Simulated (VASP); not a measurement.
# ScGa3 (Pm-3m) in VASP: a series of runs

One crystal, ScGa3, is run at these levels: PBE; tasks: single point.

Everything below comes from runs of VASP 6.6.1. Logs are shortened: lines on timing, memory, paths and dates and some standing lists are left out, and cuts for length are marked.

### Step 1. The crystal as given

The structure is cubic, space group Pm-3m (No. 221). The conventional cell has a = 4.119 Å, b = 4.119 Å, c = 4.119 Å, α = 90.00°, β = 90.00°, γ = 90.00°. Sc (site symmetry m-3m) is surrounded by 12 Ga at 2.91 Å. Ga (site symmetry 4/mmm) is surrounded by 4 Sc at 2.91 Å and 8 Ga at 2.91 Å.

### Step 2. Single point, PBE

The input, INCAR:

```
PREC = Accurate ; ENCUT = 520
EDIFF = 1E-6 ; ISMEAR = 0
SIGMA = 0.05 ; LREAL = False
LASPH = True ; NELM = 100
ALGO = Fast ; ISIF = 2
LWAVE = False ; LCHARG = False
GGA = PE ; NBANDS = 33
```

The input, KPOINTS:

```
regular mesh
0
Gamma
  10 10 10
```

The input, POSCAR:

```
ScGa3
1.0
    4.1188533075      0.0000000000      0.0000000000
    0.0000000000      4.1188533075      0.0000000000
    0.0000000000      0.0000000000      4.1188533075
Sc Ga
1 3
Direct
    0.0000000000      0.0000000000      0.0000000000
    0.0000000000      0.5000000000      0.5000000000
    0.5000000000      0.0000000000      0.5000000000
    0.5000000000      0.5000000000      0.0000000000
```

Potentials or basis: VASP PAW PBE potentials, release 64 (Sc_sv, Ga_d).

Command:

```sh
cat potpaw_PBE.64/Sc_sv/POTCAR potpaw_PBE.64/Ga_d/POTCAR > POTCAR
mpirun -np 1 vasp_std > vasp.out
```

OUTCAR:

```text
PREC = Accurate
   ENCUT = 520
   EDIFF = 1E-6
   ISMEAR = 0
   LREAL = False
   LASPH = True
   NELM = 100
   ISIF = 2
   GGA = PE

 ion  position               nearest neighbor table
   1  0.000  0.000  0.000-   2 2.91   3 2.91   4 2.91   2 2.91   3 2.91   2 2.91   4 2.91   2 2.91
                             3 2.91   4 2.91   3 2.91   4 2.91
   2  0.000  0.500  0.500-   1 2.91   3 2.91   4 2.91   1 2.91   4 2.91   1 2.91   3 2.91   1 2.91
                             3 2.91   4 2.91   4 2.91   3 2.91
   3  0.500  0.000  0.500-   1 2.91   2 2.91   4 2.91   1 2.91   4 2.91   2 2.91   4 2.91   4 2.91
                             1 2.91   2 2.91   1 2.91   2 2.91
   4  0.500  0.500  0.000-   1 2.91   2 2.91   3 2.91   2 2.91   3 2.91   1 2.91   3 2.91   3 2.91
                             1 2.91   2 2.91   2 2.91   1 2.91

  LATTYP: Found a simple cubic cell.
 ALAT       =     4.1188533075

  Lattice vectors:

 A1 = (   4.1188533075,   0.0000000000,   0.0000000000)
 A2 = (   0.0000000000,   4.1188533075,   0.0000000000)
 A3 = (   0.0000000000,   0.0000000000,   4.1188533075)

Analysis of symmetry for initial positions (statically):
=====================================================================
 Subroutine PRICEL returns:
 Original cell was already a primitive cell.

 Routine SETGRP: Setting up the symmetry group for a
 simple cubic supercell.

 Subroutine GETGRP returns: Found 48 space group operations
 (whereof 48 operations were pure point group operations)
 out of a pool of 48 trial point group operations.

The static configuration has the point symmetry O_h .

Analysis of symmetry for dynamics (positions and initial velocities):
=====================================================================
 Subroutine PRICEL returns:
 Original cell was already a primitive cell.

 Routine SETGRP: Setting up the symmetry group for a
 simple cubic supercell.

 Subroutine GETGRP returns: Found 48 space group operations
 (whereof 48 operations were pure point group operations)
 out of a pool of 48 trial point group operations.

The dynamic configuration has the point symmetry O_h .

 Subroutine INISYM returns: Found 48 space group operations
 (whereof 48 operations are pure point group operations),
 and found     1 'primitive' translations

----------------------------------------------------------------------------------------

                                     Primitive cell

  volume of cell :      69.8762

  direct lattice vectors                    reciprocal lattice vectors
     4.118853308  0.000000000  0.000000000     0.242786020  0.000000000  0.000000000
     0.000000000  4.118853308  0.000000000     0.000000000  0.242786020  0.000000000
     0.000000000  0.000000000  4.118853308     0.000000000  0.000000000  0.242786020

  length of vectors
     4.118853308  4.118853308  4.118853308     0.242786020  0.242786020  0.242786020

  position of ions in fractional coordinates (direct lattice)
     0.000000000  0.000000000  0.000000000
     0.000000000  0.500000000  0.500000000
     0.500000000  0.000000000  0.500000000
     0.500000000  0.500000000  0.000000000

  ion indices of the primitive-cell ions
   primitive index   ion index
                 1           1
                 2           2
                 3           3
                 4           4

----------------------------------------------------------------------------------------

 KPOINTS: regular mesh

Automatic generation of k-mesh.
 Grid dimensions read from file:
 generate k-points for:   10   10   10

 Generating k-lattice:

  Cartesian coordinates                     Fractional coordinates (reciprocal lattice)
     0.024278602  0.000000000  0.000000000     0.100000000  0.000000000  0.000000000
     0.000000000  0.024278602  0.000000000     0.000000000  0.100000000  0.000000000
     0.000000000  0.000000000  0.024278602     0.000000000  0.000000000  0.100000000

  Length of vectors
     0.024278602  0.024278602  0.024278602

  Shift w.r.t. Gamma in fractional coordinates (k-lattice)
     0.000000000  0.000000000  0.000000000

 Subroutine IBZKPT returns following result:
 ===========================================

 Found     56 irreducible k-points:

 Following reciprocal coordinates:
            Coordinates               Weight
  0.000000  0.000000  0.000000      1.000000
  0.100000  0.000000  0.000000      6.000000
  0.200000  0.000000  0.000000      6.000000
  0.300000  0.000000  0.000000      6.000000
  0.400000  0.000000  0.000000      6.000000
  0.500000  0.000000  0.000000      3.000000
[... 16 lines left out ...]
  0.200000  0.100000  0.100000     24.000000
  0.300000  0.100000  0.100000     24.000000
 [... further k-points ...]
   k-points           NKPTS =     56   k-points in BZ     NKDIM =     56   number of bands    NBANDS=     33
   number of dos      NEDOS =    301   number of ions     NIONS =      4
   total plane-waves  NPLWV =  32768
   dimension x,y,z NGX =    32 NGY =   32 NGZ =   32
   dimension x,y,z NGXF=    64 NGYF=   64 NGZF=   64
   ions per type =               1   3
   NGX,Y,Z   is equivalent  to a cutoff of  12.92, 12.92, 12.92 a.u.
   NGXF,Y,Z  is equivalent  to a cutoff of  25.83, 25.83, 25.83 a.u.
 SYSTEM =  unknown system
   PREC   = accura    normal or accurate (medium, high low for compatibility)
   ISTART =      0    job   : 0-new  1-cont  2-samecut
   ICHARG =      2    charge: 1-file 2-atom 10-const
   ISPIN  =      1    spin polarized calculation?
   LNONCOLLINEAR =      F non collinear calculations
   LSORBIT =      F    spin-orbit coupling
   LASPH  =      T    aspherical Exc in radial PAW
   ENCUT  =  520.0 eV  38.22 Ry    6.18 a.u.   7.66  7.66  7.66*2*pi/ulx,y,z
   NELM   =    100;   NELMIN=  2; NELMDL= -5     # of ELM steps
   EDIFF  = 0.1E-05   stopping-criterion for ELM
[... 8 lines left out ...]
   TEBEG  =    0.0;   TEEND  =   0.0 temperature during run
   PSTRESS=    0.0 pullay stress
   NELECT =      50.0000    total number of electrons
   NUPDOWN=      -1.0000    fix difference up-down
   EMIN   =  10.00;   EMAX   =-10.00  energy-range for DOS
   EFERMI =   0.00;   METHOD = LEGACY
   ISMEAR =     0;   SIGMA  =   0.05  broadening in eV -4-tet -1-fermi 0-gaus
   EFERMI_NEDOS =   21; number of points for ismear=-14 and -15
   IALGO  =     68    algorithm
   IMIX   =      4    mixing-type and parameters
     AMIX     =   0.40;   BMIX     =  1.00
     AMIX_MAG =   1.60;   BMIX_MAG =  1.00
  volume/ion in A,a.u.               =      17.47       117.89
  Fermi-wavevector in a.u.,A,eV,Ry     =   1.464272  2.767073 29.172160  2.144093
  Thomas-Fermi vector in A             =   2.580268
   LORBIT       =      0    0 simple, 1 ext, 2 COOP (PROOUT), +10 PAW based schemes
   GGA     = PE    functional components
   LHFCALC =     F    Hartree Fock is set to
   AEXX    =    0.0000 exact exchange contribution
   IVDW    =     0    specifies the selected vdW correction
   LEPSILON=     F    determine dielectric tensor
   LRPA    =     F    only Hartree local field effects (RPA)
 non-spin polarized calculation
 RMM-DIIS sequential band-by-band and
 Gauss-broadening in eV      SIGMA  =   0.05
  energy-cutoff  :      520.00
  volume of cell :       69.88
 maximum number of plane-waves:      1924
 NGX is ok and might be reduce to    32
   NGX = 15   NGY = 15   NGZ = 15

 number of electron      49.9999984 magnetization

 Free energy of the ion-electron system (eV)
  ---------------------------------------------------
  ext. energy  EPLUGINS =         0.00000000
  ---------------------------------------------------
  free energy    TOTEN  =       -16.94503508 eV

  energy without entropy =      -16.94288952  energy(sigma->0) =      -16.94396230

 E-fermi :   6.3301     XC(G=0): -11.4005

 val. band max:        6.2851386323   @ k =   0.3000   0.2000   0.1000
 cond. band min:       6.3430794322   @ k =   0.4000   0.2000   0.0000
 fundamental gap:      0.0579407999
 Fermi energy:         6.3300507131

 k-point     1 :       0.0000    0.0000    0.0000
  band No.  band energies     occupation
      1     -43.0779      2.00000
      2     -21.7518      2.00000
      3     -21.7518      2.00000
      4     -21.7518      2.00000
      5      -8.8386      2.00000
      6      -8.8150      2.00000
[... 25 lines left out ...]
     32      11.2141      0.00000
     33      11.2142      0.00000

 k-point     2 :       0.1000    0.0000    0.0000
  band No.  band energies     occupation
      1     -43.0778      2.00000
      2     -21.7547      2.00000
      3     -21.7518      2.00000
      4     -21.7518      2.00000
      5      -8.8305      2.00000
      6      -8.8126      2.00000
[... 25 lines left out ...]
     32      11.3322      0.00000
     33      11.3412      0.00000

 k-point     3 :       0.2000    0.0000    0.0000
  band No.  band energies     occupation
      1     -43.0775      2.00000
      2     -21.7621      2.00000
      3     -21.7515      2.00000
      4     -21.7515      2.00000
      5      -8.8078      2.00000
      6      -8.8062      2.00000
[... 25 lines left out ...]
     32      11.3828      0.00000
     33      11.4468      0.00000

 k-point     4 :       0.3000    0.0000    0.0000
  band No.  band energies     occupation
      1     -43.0772      2.00000
      2     -21.7712      2.00000
      3     -21.7511      2.00000
      4     -21.7511      2.00000
      5      -8.7979      2.00000
      6      -8.7754      2.00000
[... 25 lines left out ...]
     32      10.9464      0.00000
     33      11.2699      0.00000

 k-point     5 :       0.4000    0.0000    0.0000
  band No.  band energies     occupation
      1     -43.0769      2.00000
      2     -21.7785      2.00000
      3     -21.7508      2.00000
      4     -21.7508      2.00000
      5      -8.7906      2.00000
      6      -8.7431      2.00000
[... 604 lines left out ...]
 k-point    22 :       0.1000    0.1000    0.1000
  band No.  band energies     occupation
      1     -43.0776      2.00000
      2     -21.7550      2.00000
      3     -21.7541      2.00000
      4     -21.7541      2.00000
      5      -8.8184      2.00000
      6      -8.7977      2.00000
[... 25 lines left out ...]
     32      11.5140      0.00000
     33      11.8186      0.00000

 k-point    23 :       0.2000    0.1000    0.1000
  band No.  band energies     occupation
      1     -43.0773      2.00000
      2     -21.7617      2.00000
      3     -21.7543      2.00000
      4     -21.7537      2.00000
      5      -8.8032      2.00000
      6      -8.7865      2.00000
[... 25 lines left out ...]
     32      11.5857      0.00000
     33      11.7591      0.00000

 k-point    24 :       0.3000    0.1000    0.1000
  band No.  band energies     occupation
      1     -43.0769      2.00000
      2     -21.7705      2.00000
      3     -21.7538      2.00000
      4     -21.7533      2.00000
      5      -8.7871      2.00000
      6      -8.7656      2.00000
[... 25 lines left out ...]
     32      11.0744      0.00000
     33      12.1369      0.00000

 [... further k-points ...]
[... 5 lines left out ...]
  --------------------------------------------------------------------------------------
  -------------------------------------------------------------------------------------
  Total        0.0702787      0.0702787      0.0702787      0.0000000     -0.0000000      0.0000000
  in kB        1.6114068      1.6114068      1.6114068      0.0000000     -0.0000000      0.0000000
  external PRESSURE =       1.6114068 kB  Pullay stress =       0.0000000 kB

 VOLUME and BASIS-vectors are now :
 -----------------------------------------------------------------------------
  energy-cutoff  :      520.00
  volume of cell :       69.88
      direct lattice vectors                 reciprocal lattice vectors
     4.118853308  0.000000000  0.000000000     0.242786020  0.000000000  0.000000000
     0.000000000  4.118853308  0.000000000     0.000000000  0.242786020  0.000000000
     0.000000000  0.000000000  4.118853308     0.000000000  0.000000000  0.242786020

 POSITION                                       TOTAL-FORCE (eV/Angst)
 -----------------------------------------------------------------------------------
      0.00000      0.00000      0.00000         0.000000      0.000000      0.000000
      0.00000      2.05943      2.05943         0.000000      0.000000      0.000000
      2.05943      0.00000      2.05943         0.000000      0.000000      0.000000
      2.05943      2.05943      0.00000         0.000000      0.000000      0.000000
 -----------------------------------------------------------------------------------
    total drift:                                0.000000     -0.000000     -0.000000

  FREE ENERGIE OF THE ION-ELECTRON SYSTEM (eV)
  ---------------------------------------------------
  free  energy   TOTEN  =       -16.9450350820 eV

  energy  without entropy=      -16.9428895157  energy(sigma->0) =      -16.94396230
```

Run time: 59 s. Hardware: 1 thread of Intel Xeon Platinum 8375C at 2.90GHz (Ice Lake), shared host; peak memory 0.25 GiB.

What came out:

| Property | Result |
| --- | --- |
| Free energy | -16.9450 eV |
| Pressure | 0.2 GPa |
| Band gap on the k mesh | none (metal or under the smearing width) |

Levels at points of the mesh, in eV from the Fermi level:
| k point | band 21 | band 22 | band 23 | band 24 | band 25 | band 26 | band 27 | band 28 | band 29 | band 30 |
| --- | --- | --- | --- | --- | --- | --- | --- | --- | --- | --- |
| (0.00, 0.00, 0.00) | -3.21 | -3.21 | -1.96 | -1.96 | -1.96 | 1.66 | 1.66 | 1.66 | 2.96 | 3.35 |
| (0.50, 0.00, 0.00) | -8.03 | -1.66 | -1.66 | -1.35 | -1.19 | 1.40 | 1.40 | 1.77 | 1.82 | 2.48 |
| (0.50, 0.50, 0.00) | -6.49 | -6.49 | -4.34 | -0.45 | -0.45 | 1.32 | 1.96 | 2.19 | 2.21 | 3.13 |
| (0.50, 0.50, 0.50) | -5.66 | -5.66 | -4.46 | -3.07 | -3.07 | -3.07 | 2.21 | 2.45 | 2.45 | 3.53 |

### Step 3. Single point, PBE

This run uses another cell than the first one, of 17.17 Å³/atom, 0.983 times its volume.

The input, INCAR:

```
SYSTEM = ScGa3
PREC = Accurate
ENCUT = 520
EDIFF = 1E-6
ISMEAR = 0
SIGMA = 0.05
LREAL = .False.
LASPH = .True.
NELM = 100
ALGO = Fast
ISIF = 2
LWAVE = .False.
LCHARG = .False.
GGA = PE
NBANDS = 33
```

The input, KPOINTS:

```
regular mesh
0
Gamma
  10 10 10
  0 0 0
```

The input, POSCAR:

```
ScGa3
1.0
    4.0950000000      0.0000000000      0.0000000000
    0.0000000000      4.0950000000      0.0000000000
    0.0000000000      0.0000000000      4.0950000000
Sc Ga
1 3
Direct
    0.0000000000      0.0000000000      0.0000000000
    0.0000000000      0.5000000000      0.5000000000
    0.5000000000      0.0000000000      0.5000000000
    0.5000000000      0.5000000000      0.0000000000
```

Potentials or basis: VASP PAW PBE potentials, release 64 (Sc_sv, Ga_d).

Command:

```sh
cat potpaw_PBE.64/Sc_sv/POTCAR potpaw_PBE.64/Ga_d/POTCAR > POTCAR
mpirun -np 1 vasp_std > vasp.out
```

Run time: 79 s. Hardware: 1 thread of Intel Xeon Platinum 8375C at 2.90GHz (Ice Lake), shared host; peak memory 0.24 GiB.

The run converged. Its results:

```yaml
Free_energy: -16.9387 eV
Pressure: 1.5 GPa
Band_gap_on_the_k_mesh: none (metal or under the smearing width)
```

Levels at points of the mesh, in eV from the Fermi level:
```csv
k point,band 22,band 23,band 24,band 25,band 26,band 27,band 28,band 29
"(0.00, 0.00, 0.00)",-3.22,-2.01,-2.01,-2.01,1.68,1.68,1.68,2.99
"(0.50, 0.00, 0.00)",-1.71,-1.71,-1.29,-1.24,1.41,1.41,1.79,1.85
"(0.50, 0.50, 0.00)",-6.55,-4.42,-0.48,-0.48,1.33,1.96,2.22,2.24
"(0.50, 0.50, 0.50)",-5.70,-4.56,-3.12,-3.12,-3.12,2.27,2.49,2.49
```
